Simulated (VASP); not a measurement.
Here is a VASP 6.6.1 calculation.

File INCAR:

```
PREC     = Accurate       # precision mode
ENCUT    = 520            # plane-wave cutoff, eV
EDIFF    = 1E-6           # SCF threshold, eV
ISMEAR   = -1             # smearing method
SIGMA    = 0.01           # smearing width, eV
LREAL    = Auto         
LASPH    = True           # aspherical terms in the spheres
NELM     = 100            # most SCF steps
ALGO     = Fast           # electronic algorithm
ISIF     = 2              # what is computed and relaxed
LWAVE    = False          # write WAVECAR
LCHARG   = False          # write CHGCAR
GGA      = PE             # functional
NBANDS   = 122            # bands
```

KPOINTS

```
regular mesh
0
Gamma
  3 3 3
```

Contents of POSCAR:

```
Zn8ClF15
1.0
    0.0000000000      5.6562405300      5.1428861600
    4.6813470700      0.0000000000      5.1428861600
    4.6813470700      5.6562405300      0.0000000000
Zn Cl F
8 1 15
Direct
    0.4557527458      0.2952360929      0.2107602369
    0.9667020471      0.7681221318      0.7057257146
    0.5427771808      0.7109191703      0.2848263802
    0.0553993126      0.2083237179      0.8141563746
    0.0519417841      0.2074890821      0.2758407236
    0.5377553263      0.7055370339      0.7924587391
    0.4845114190      0.2872185366      0.6888296229
    0.9530696800      0.7892514487      0.2100691222
    0.9281348146      0.1278652203      0.6582923474
    0.4753233181      0.6030648076      0.1299480880
    0.7859041398      0.1326439414      0.1191745383
    0.2981607484      0.6269338996      0.5957234130
    0.3582283868      0.2245551411      0.5408384966
    0.8560621861      0.7180121457      0.0399841852
    0.3886918891      0.0415114288      0.2184710314
    0.8787563755      0.5352311118      0.7320402026
    0.1183978472      0.4619253225      0.2758475622
    0.6086553551      0.9536048050      0.7754087550
    0.1605581817      0.2900027672      0.9511120765
    0.6456502987      0.7677981495      0.4616794343
    0.7158242270      0.3712379097      0.3722109395
    0.2076229173      0.8702878001      0.9064754936
    0.4929792988      0.4127897364      0.8800567299
    0.0331405201      0.8904385991      0.3600697923
```

Potentials or basis: VASP PAW PBE potentials, release 64 (Zn, Cl, F).

Run with:

```bash
$ cat potpaw_PBE.64/Zn/POTCAR potpaw_PBE.64/Cl/POTCAR potpaw_PBE.64/F/POTCAR > POTCAR
$ mpirun -np 1 vasp_std > vasp.out
```

(1) Predict the largest force.

(2) Estimate the band gap on the k mesh.

(3) Estimate the pressure.

Results:

(1) 0.069 eV/Å.

(2) 3.55 eV, indirect (least direct gap 3.56 eV).

(3) 10.9 GPa.

The PBE single point behind this (24 atoms in its input) took 8.6 min of wall time on one MPI rank of Intel Xeon 6975P-C (Granite Rapids). The host was shared, so the time is rough.
